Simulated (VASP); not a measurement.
# Li2O: the relaxed cell at several levels

Which functional gives the lattice of Li2O as experiment finds it, and is a dearer one worth its cost? The levels: PBE, LDA, r2SCAN and PBE + D3(BJ). LASPH is on for some levels and off for others; the table marks which. The start is a cell from a database of measured crystal structures.

Method: PBE; plane waves and PAW (Li_sv, O), in the first sound run; inputs show where later runs differ, in VASP 6.6.1.

## 1. The structure

Before any relaxation, the start is as follows. Symmetry: Fm-3m, No. 225, cubic system. Conventional cell: a = 4.620 Å, b = 4.620 Å, c = 4.620 Å, α = 90.00°, β = 90.00°, γ = 90.00°. Nearest to Li lie 4 O at 2.00 Å. Nearest to O lie 8 Li at 2.00 Å. Farther neighbours and most contacts between anions are not listed.

Coordinates:

```cif
data_structure
_symmetry_space_group_name_H-M 'P 1'
_symmetry_Int_Tables_number 1
_cell_length_a 3.2668
_cell_length_b 3.2668
_cell_length_c 3.2668
_cell_angle_alpha 60.000
_cell_angle_beta 60.000
_cell_angle_gamma 60.000
_cell_volume 24.65
loop_
_atom_site_label
_atom_site_type_symbol
_atom_site_fract_x
_atom_site_fract_y
_atom_site_fract_z
_atom_site_occupancy
Li1 Li 0.25000 0.25000 0.25000 1
Li2 Li 0.75000 0.75000 0.75000 1
O3 O 0.00000 0.00000 0.00000 1
```

## 2. Relaxation with PBE

Properties are meant for the cell that this level of theory prefers, so cell and atoms are relaxed first (ISIF = 3) until forces and stress are small; EDIFFG sets the threshold. PBE, the usual starting point, adds the gradient of the density.

File INCAR:

```
SYSTEM = Li2O
PREC = Accurate
ENCUT = 700
EDIFF = 1E-06
NELM = 100
ISMEAR = -1
SIGMA = 0.05
LREAL = .FALSE.
ALGO = Normal
GGA = PE
NBANDS = 12
LORBIT = 11
LWAVE = .FALSE.
LCHARG = .FALSE.
KPAR = 2
IBRION = 2
NSW = 60
ISIF = 3
EDIFFG = -0.01
```

File POSCAR:

```
Li2O
1.0
    0.0000000000      2.3100000000      2.3100000000
    2.3100000000      0.0000000000      2.3100000000
    2.3100000000      2.3100000000      0.0000000000
Li O
2 1
Direct
    0.2500000000      0.2500000000      0.2500000000
    0.7500000000      0.7500000000      0.7500000000
    0.0000000000      0.0000000000      0.0000000000
```

File KPOINTS:

```
Automatic mesh
0
Gamma
8 8 8
0 0 0
```

The projector-augmented-wave data sets are Li_sv and O (PBE family, release 64).

Started as:

```console
> mpirun -np 2 vasp_std
```

Output:

```text
[banner, memory and clock lines left out]
running    2 mpi-ranks, on    1 nodes
 distrk:  each k-point on    1 cores,    2 groups
 distr:  one band on    1 cores,    1 groups

 POSCAR found type information on POSCAR LiO
 POSCAR found :  2 types and       3 ions
 LDA part: xc-table for (Slater+PW92), standard interpolation
 POSCAR, INCAR and KPOINTS ok, starting setup
 FFT: planning ... GRIDC
 FFT: planning ... GRID_SOFT
 FFT: planning ... GRID
 WAVECAR not read
 entering main loop
       N       E                     dE             d eps       ncg     rms          rms(c)
DAV:   1     0.545171631976E+02    0.54517E+02   -0.69505E+03   696   0.132E+03
DAV:   2    -0.979529166735E+01   -0.64312E+02   -0.61582E+02   832   0.261E+02
DAV:   3    -0.160838609510E+02   -0.62886E+01   -0.62408E+01  1284   0.603E+01
DAV:   4    -0.161295371810E+02   -0.45676E-01   -0.45668E-01   812   0.720E+00
DAV:   5    -0.161301641427E+02   -0.62696E-03   -0.62695E-03   904   0.534E-01    0.748E+00
DAV:   6    -0.143915486756E+02    0.17386E+01   -0.88168E+00   716   0.165E+01    0.287E+00
DAV:   7    -0.143576180810E+02    0.33931E-01   -0.20195E-01   796   0.331E+00    0.149E+00
DAV:   8    -0.143564209554E+02    0.11971E-02   -0.64922E-02   852   0.271E+00    0.405E-01
DAV:   9    -0.143547580646E+02    0.16629E-02   -0.58304E-03   812   0.681E-01    0.119E-01
DAV:  10    -0.143552290518E+02   -0.47099E-03   -0.92595E-04   756   0.223E-01    0.464E-02
DAV:  11    -0.143552131831E+02    0.15869E-04   -0.35883E-05   904   0.674E-02    0.118E-02
DAV:  12    -0.143552151145E+02   -0.19314E-05   -0.61198E-06   844   0.230E-02    0.509E-03
DAV:  13    -0.143552149649E+02    0.14960E-06   -0.15786E-06   772   0.116E-02
   1 F= -.14355215E+02 E0= -.14355215E+02  d E =-.143552E+02
 curvature:   0.00 expect dE= 0.000E+00 dE for cont linesearch  0.000E+00
 trial: gam= 0.00000 g(F)=  0.110E-47 g(S)=  0.312E-04 ort = 0.000E+00 (trialstep = 0.100E+01)
 search vector abs. value=  0.312E-04
 reached required accuracy - stopping structural energy minimisation
```

The job ended after 4.4 s (2 MPI ranks of Intel Xeon Platinum 8488C (Sapphire Rapids), shared host; peak memory 0.28 GiB; 6.2 s of CPU time).

Lines that name or quote the potential files are left out of all logs, and their timing lines are given in words.

OUTCAR, selected parts (step 2):

```text
ion  position               nearest neighbor table
   1  0.250  0.250  0.250-   3 2.00   3 2.00   3 2.00   3 2.00   2 2.31   2 2.31   2 2.31   2 2.31
                             2 2.31   2 2.31
   2  0.750  0.750  0.750-   3 2.00   3 2.00   3 2.00   3 2.00   1 2.31   1 2.31   1 2.31   1 2.31
                             1 2.31   1 2.31
   3  0.000  0.000  0.000-   2 2.00   2 2.00   2 2.00   1 2.00   2 2.00   1 2.00   1 2.00   1 2.00

  LATTYP: Found a face centered cubic cell.
 ALAT       =     4.6200000000

 Subroutine GETGRP returns: Found 48 space group operations
 (whereof 48 operations were pure point group operations)

The static configuration has the point symmetry O_h .

 Found     29 irreducible k-points:

   k-points           NKPTS =     29   k-points in BZ     NKDIM =     29   number of bands    NBANDS=     12

   dimension x,y,z NGX =    28 NGY =   28 NGZ =   28
   dimension x,y,z NGXF=    56 NGYF=   56 NGZF=   56

   ENCUT  =  700.0 eV  51.45 Ry    7.17 a.u.   7.05  7.05  7.05*2*pi/ulx,y,z

   NELECT =      12.0000    total number of electrons

 k-points in reciprocal lattice and weights: Automatic mesh
   0.00000000  0.00000000  0.00000000       0.002
   0.12500000  0.00000000  0.00000000       0.016
   0.25000000  0.00000000  0.00000000       0.016
   0.37500000  0.00000000  0.00000000       0.016
   0.50000000  0.00000000  0.00000000       0.008
   0.12500000  0.12500000  0.00000000       0.012
   0.25000000  0.12500000  0.00000000       0.047
   0.37500000  0.12500000  0.00000000       0.047
   0.50000000  0.12500000  0.00000000       0.047
[...]
-0.37500000  0.50000000  0.12500000       0.023
  -0.25000000  0.50000000  0.25000000       0.012

 average (electrostatic) potential at core
       1 -60.5630       2 -60.5630       3 -71.0271

 E-fermi :   2.4370

 k-point     1 :       0.0000    0.0000    0.0000
  band No.  band energies     occupation
    ...
      2     -41.3231      2.00000
      3     -14.1141      2.00000
      4       1.3334      2.00000
      5       1.3334      2.00000
      6       1.3334      2.00000
      7       6.6049      0.00000
      8      13.2681      0.00000
      9      13.2681      0.00000
     10      13.2681      0.00000
     11      20.3299      0.00000
    ...

 k-point     2 :       0.1250    0.0000    0.0000
  band No.  band energies     occupation
    ...
      2     -41.3337      2.00000
      3     -14.0840      2.00000
      4       0.8231      2.00000
      5       1.2617      2.00000
      6       1.2617      2.00000
      7       7.0215      0.00000
      8      13.2853      0.00000
      9      13.4831      0.00000
     10      13.4831      0.00000
     11      18.9810      0.00000
    ...

 k-point     3 :       0.2500    0.0000    0.0000
  band No.  band energies     occupation
    ...
      2     -41.3649      2.00000
      3     -14.0075      2.00000
      4      -0.2186      2.00000
      5       1.0983      2.00000
      6       1.0983      2.00000
      7       8.0187      0.00000
      8      13.0574      0.00000
      9      13.7413      0.00000
     10      13.7413      0.00000
     11      18.1267      0.00000
    ...

  Total       -0.0254142     -0.0254142     -0.0254142      0.0000000     -0.0000000      0.0000000
  in kB       -1.6516594     -1.6516594     -1.6516594      0.0000000     -0.0000000      0.0000000
  external PRESSURE =      -1.6516594 kB  Pullay stress =       0.0000000 kB

  energy-cutoff  :      700.00
  volume of cell :       24.65
      direct lattice vectors                 reciprocal lattice vectors
     0.000000000  2.310000000  2.310000000    -0.216450216  0.216450216  0.216450216
     2.310000000  0.000000000  2.310000000     0.216450216 -0.216450216  0.216450216
     2.310000000  2.310000000  0.000000000     0.216450216  0.216450216 -0.216450216

 POSITION                                       TOTAL-FORCE (eV/Angst)
 -----------------------------------------------------------------------------------
      1.15500      1.15500      1.15500        -0.000000     -0.000000     -0.000000
      3.46500      3.46500      3.46500         0.000000      0.000000      0.000000
      0.00000      0.00000      0.00000         0.000000      0.000000      0.000000
 -----------------------------------------------------------------------------------
    total drift:                                0.000000      0.000000      0.000000

  FREE ENERGIE OF THE ION-ELECTRON SYSTEM (eV)
  ---------------------------------------------------
  free  energy   TOTEN  =       -14.3552149649 eV

  energy  without entropy=      -14.3552149649  energy(sigma->0) =      -14.35521496

 reached required accuracy - stopping structural energy minimisation

 total charge
# of ion       s       p       d       tot
------------------------------------------
    1        2.036   0.082   0.000   2.118
    2        2.036   0.082   0.000   2.118
    3        1.530   3.502   0.000   5.032
--------------------------------------------------
tot          5.602   3.667   0.000   9.269

[... 3 further parts left out ...]
```

CONTCAR:

```
Li2O
   1.00000000000000
     0.0000000000000000    2.3100000000000001    2.3100000000000001
     2.3100000000000001    0.0000000000000000    2.3100000000000001
     2.3100000000000001    2.3100000000000001    0.0000000000000000
  Li              O
     2     1
Direct
     0.2500000000000000    0.2500000000000000    0.2500000000000000
     0.7500000000000000    0.7500000000000000    0.7500000000000000
     0.0000000000000000    0.0000000000000000    0.0000000000000000
```

The gap is read on the k-mesh alone, so it is an upper bound where the band edges lie off the mesh. The run keeps the 48 symmetry operations of its start, so it cannot find a distortion of lower symmetry.

Little changed from the start: no atom moved by 0.005 Å and no cell edge by 0.1 %.

This step gave:

```
electrons                       : 12
bands                           : 12
irreducible k-points            : 29
symmetry operations             : 48
free energy (TOTEN)             : -14.36 eV
Fermi energy                    : 2.437 eV
pressure                        : -0.1652 GPa
metallic                        : no
valence top at k                : 0, 0, 0
conduction bottom at k          : 0.5, 0.5, 0
least direct gap at k           : 0, 0, 0
SCF cycles over all ionic steps : 13
gap on the k-mesh               : 4.977 eV
least direct gap on the k-mesh  : 5.271 eV
```

It ends with forces that vanish by symmetry and a pressure of -0.17 GPa. The volume lies +0.0 % from that of the database's start. The conventional cell has a = 4.620 Å.

## 3. Relaxation with LDA

This step: LDA; plane waves and PAW (Li_sv, O) (VASP 6.6.1).

LDA, the lowest rung, knows the local density alone.

INCAR: that of step 2 with these lines changed.

```diff
@@ -9,3 +9,3 @@
 ALGO = Normal
-GGA = PE
+GGA = CA
 NBANDS = 12
```

POSCAR is that of step 2.

KPOINTS is that of step 2.

Started as:

```console
> mpirun -np 2 vasp_std
```

Output:

```text
[banner, memory and clock lines left out]
running    2 mpi-ranks, on    1 nodes
 distrk:  each k-point on    1 cores,    2 groups
 distr:  one band on    1 cores,    1 groups

 POSCAR found type information on POSCAR LiO
 POSCAR found :  2 types and       3 ions
|                                                                             |
|               ----> ADVICE to this user running VASP <----                  |
|                                                                             |
|     You enforced a specific xc type in the INCAR file but a different       |
|     [... a line on the potential file left out ...]
|     I HOPE YOU KNOW WHAT YOU ARE DOING!                                     |
|                                                                             |

 LDA part: xc-table for (Slater(with rela. corr.)+CA(PZ))
 , standard interpolation
 POSCAR, INCAR and KPOINTS ok, starting setup
 FFT: planning ... GRIDC
 FFT: planning ... GRID_SOFT
 FFT: planning ... GRID
 WAVECAR not read
 entering main loop
       N       E                     dE             d eps       ncg     rms          rms(c)
DAV:   1     0.513246968293E+02    0.51325E+02   -0.69189E+03   696   0.131E+03
DAV:   2    -0.115712672451E+02   -0.62896E+02   -0.60250E+02   836   0.259E+02
DAV:   3    -0.172265310595E+02   -0.56553E+01   -0.56025E+01  1236   0.575E+01
DAV:   4    -0.173572015679E+02   -0.13067E+00   -0.13062E+00   824   0.890E+00
DAV:   5    -0.173580590016E+02   -0.85743E-03   -0.85741E-03   964   0.691E-01    0.696E+00
DAV:   6    -0.158273074277E+02    0.15308E+01   -0.78278E+00   716   0.155E+01    0.289E+00
DAV:   7    -0.157609980519E+02    0.66309E-01   -0.23550E-01   800   0.352E+00    0.143E+00
DAV:   8    -0.157336039791E+02    0.27394E-01   -0.73684E-02   836   0.259E+00    0.358E-01
DAV:   9    -0.157324803035E+02    0.11237E-02   -0.72973E-03   868   0.781E-01    0.115E-01
DAV:  10    -0.157326602472E+02   -0.17994E-03   -0.49030E-04   836   0.216E-01    0.792E-02
DAV:  11    -0.157325791156E+02    0.81132E-04   -0.12080E-04   772   0.126E-01    0.131E-02
DAV:  12    -0.157325776985E+02    0.14171E-05   -0.91911E-06  1008   0.328E-02    0.138E-03
DAV:  13    -0.157325778594E+02   -0.16091E-06   -0.25063E-06   672   0.113E-02
   1 F= -.15732578E+02 E0= -.15732578E+02  d E =-.157326E+02
 curvature:   0.00 expect dE= 0.000E+00 dE for cont linesearch  0.000E+00
 trial: gam= 0.00000 g(F)=  0.113E-47 g(S)=  0.496E-01 ort = 0.000E+00 (trialstep = 0.100E+01)
 search vector abs. value=  0.496E-01
 bond charge predicted
       N       E                     dE             d eps       ncg     rms          rms(c)
DAV:   1    -0.159343587560E+02   -0.20178E+00   -0.29049E+00   700   0.143E+01    0.319E+00
DAV:   2    -0.157805994429E+02    0.15376E+00   -0.95552E-01   732   0.647E+00    0.979E-01
DAV:   3    -0.157711287106E+02    0.94707E-02   -0.33407E-02   792   0.141E+00    0.562E-01
DAV:   4    -0.157679719344E+02    0.31568E-02   -0.50575E-03  1084   0.564E-01    0.638E-02
DAV:   5    -0.157679532743E+02    0.18660E-04   -0.70277E-04   804   0.275E-01    0.171E-02
DAV:   6    -0.157679609572E+02   -0.76829E-05   -0.31165E-05  1104   0.487E-02    0.137E-02
DAV:   7    -0.157679588465E+02    0.21107E-05   -0.21450E-06   772   0.168E-02    0.293E-03
DAV:   8    -0.157679587779E+02    0.68606E-07   -0.16916E-06   616   0.982E-03
   2 F= -.15767959E+02 E0= -.15767959E+02  d E =-.353809E-01
 trial-energy change:   -0.035381  1 .order   -0.034828   -0.049643   -0.020012
 step:   1.5741(harm=  1.6753)  dis= 0.00000  next Energy=   -15.773808 (dE=-0.412E-01)
 bond charge predicted
       N       E                     dE             d eps       ncg     rms          rms(c)
DAV:   1    -0.158292533993E+02   -0.61295E-01   -0.97037E-01   704   0.830E+00    0.184E+00
DAV:   2    -0.157782614020E+02    0.50992E-01   -0.30837E-01   740   0.371E+00    0.555E-01
DAV:   3    -0.157753540564E+02    0.29073E-02   -0.97803E-03   796   0.787E-01    0.320E-01
DAV:   4    -0.157743186869E+02    0.10354E-02   -0.16392E-03  1064   0.325E-01    0.349E-02
DAV:   5    -0.157743164503E+02    0.22366E-05   -0.23613E-04   820   0.163E-01    0.993E-03
DAV:   6    -0.157743193160E+02   -0.28657E-05   -0.10155E-05  1124   0.281E-02    0.845E-03
DAV:   7    -0.157743184993E+02    0.81670E-06   -0.66655E-07   428   0.101E-02
   3 F= -.15774318E+02 E0= -.15774318E+02  d E =-.417406E-01
 curvature:  -0.82 expect dE=-0.332E-04 dE for cont linesearch -0.332E-04
 trial: gam=-0.02776 g(F)=  0.835E-47 g(S)=  0.405E-04 ort = 0.142E-02 (trialstep = 0.111E+01)
 search vector abs. value=  0.332E-07
 reached required accuracy - stopping structural energy minimisation
```

It took 7 s on 2 MPI ranks; peak memory 0.26 GiB; 12 s of CPU time.

From OUTCAR (step 3):

```text
The static configuration has the point symmetry O_h .

 Found     29 irreducible k-points:

   NELECT =      12.0000    total number of electrons

 E-fermi :   2.5004

 k-point     1 :       0.0000    0.0000    0.0000
  band No.  band energies     occupation
    ...
      2     -39.7588      2.00000
      3     -13.8329      2.00000
      4       1.3845      2.00000
      5       1.3845      2.00000
      6       1.3845      2.00000
      7       7.2341      0.00000
      8      13.3471      0.00000
      9      13.3471      0.00000
     10      13.3471      0.00000
     11      20.8457      0.00000
    ...

 k-point     2 :       0.1250    0.0000    0.0000
  band No.  band energies     occupation
    ...
      2     -39.7740      2.00000
      3     -13.8039      2.00000
      4       0.8395      2.00000
      5       1.3019      2.00000
      6       1.3019      2.00000
      7       7.6232      0.00000
      8      13.4515      0.00000
      9      13.5858      0.00000
     10      13.5858      0.00000
     11      19.4364      0.00000
    ...

  Total       -0.0289880     -0.0289880     -0.0289880      0.0000000      0.0000000     -0.0000000
  in kB       -2.0368281     -2.0368281     -2.0368281      0.0000000      0.0000000     -0.0000000
  external PRESSURE =      -2.0368281 kB  Pullay stress =       0.0000000 kB

  energy-cutoff  :      700.00
  volume of cell :       22.80
      direct lattice vectors                 reciprocal lattice vectors
    -0.000000000  2.250684761  2.250684761    -0.222154612  0.222154612  0.222154612
     2.250684761 -0.000000000  2.250684761     0.222154612 -0.222154612  0.222154612
     2.250684761  2.250684761 -0.000000000     0.222154612  0.222154612 -0.222154612

 POSITION                                       TOTAL-FORCE (eV/Angst)
 -----------------------------------------------------------------------------------
      1.12534      1.12534      1.12534         0.000000      0.000000     -0.000000
      3.37603      3.37603      3.37603        -0.000000     -0.000000      0.000000
      0.00000      0.00000      0.00000         0.000000      0.000000      0.000000
 -----------------------------------------------------------------------------------
    total drift:                                0.000000      0.000000      0.000000

  FREE ENERGIE OF THE ION-ELECTRON SYSTEM (eV)
  ---------------------------------------------------
  free  energy   TOTEN  =       -15.7743184993 eV

  energy  without entropy=      -15.7743184993  energy(sigma->0) =      -15.77431850

 total charge
# of ion       s       p       d       tot
------------------------------------------
    1        2.044   0.126   0.000   2.169
    2        2.044   0.126   0.000   2.169
    3        1.517   3.508   0.000   5.025
--------------------------------------------------
tot          5.604   3.759   0.000   9.363

[... 8 parts as in an earlier step ...]

[... 5 further parts left out ...]
```

The PAW data sets were made with PBE, though LDA sets exist; this is a small mismatch.

Relaxation path:

| step | energy less that of the first step (eV) | largest force (eV/Å) | pressure (GPa) | volume (Å³) |
| --- | --- | --- | --- | --- |
| 1 | 0.0000 | 0.0000 | -6.59 | 24.65 |
| 2 | -0.0354 | 0.0000 | -2.79 | 23.47 |
| 3 | -0.0417 | 0.0000 | -0.20 | 22.80 |

| conventional cell, symmetrised | before | after | change |
| --- | --- | --- | --- |
| a (Å) | 4.620 | 4.501 | -2.6 % |
| b (Å) | 4.620 | 4.501 | -2.6 % |
| c (Å) | 4.620 | 4.501 | -2.6 % |
| volume (Å³/atom) | 8.22 | 7.60 | -7.5 % |

Final coordinates:

```
Li O
1.0
     0.00000    2.25068    2.25068
     2.25068    0.00000    2.25068
     2.25068    2.25068    0.00000
Li O
2 1
Direct
  0.25000 0.25000 0.25000
  0.75000 0.75000 0.75000
  0.00000 0.00000 0.00000
```

Numbers from this step:

* free energy (TOTEN): -15.77 eV
* Fermi energy: 2.500 eV
* pressure: -0.2037 GPa
* SCF cycles over all ionic steps: 28
* gap on the k-mesh: 4.936 eV
* least direct gap on the k-mesh: 5.850 eV

It ends at 7.601 Å³/atom, -7.5 % from the start, with -0.20 GPa left. The conventional cell has a = 4.501 Å.

[end of part 1 of 2]

[Lines on the potential files, build, host, timing and source positions are cut from VASP's logs without a mark.]

[Logs are printed without paths, hosts, clocks, repeated set-up lines and the standing remarks that a program may print on its own settings, such as how far it seeks lower states.]

[Hosts, paths, dates, database ids (printed as entryN), source tags and the programs' standing remarks are cut or masked in the printed files.]

[A measured line is paired with the nearest computed mode of its activity, which favours agreement.]

[In band tables of VASP the shares of atoms and orbitals are scaled to a sum of 1 inside the atoms' spheres.]
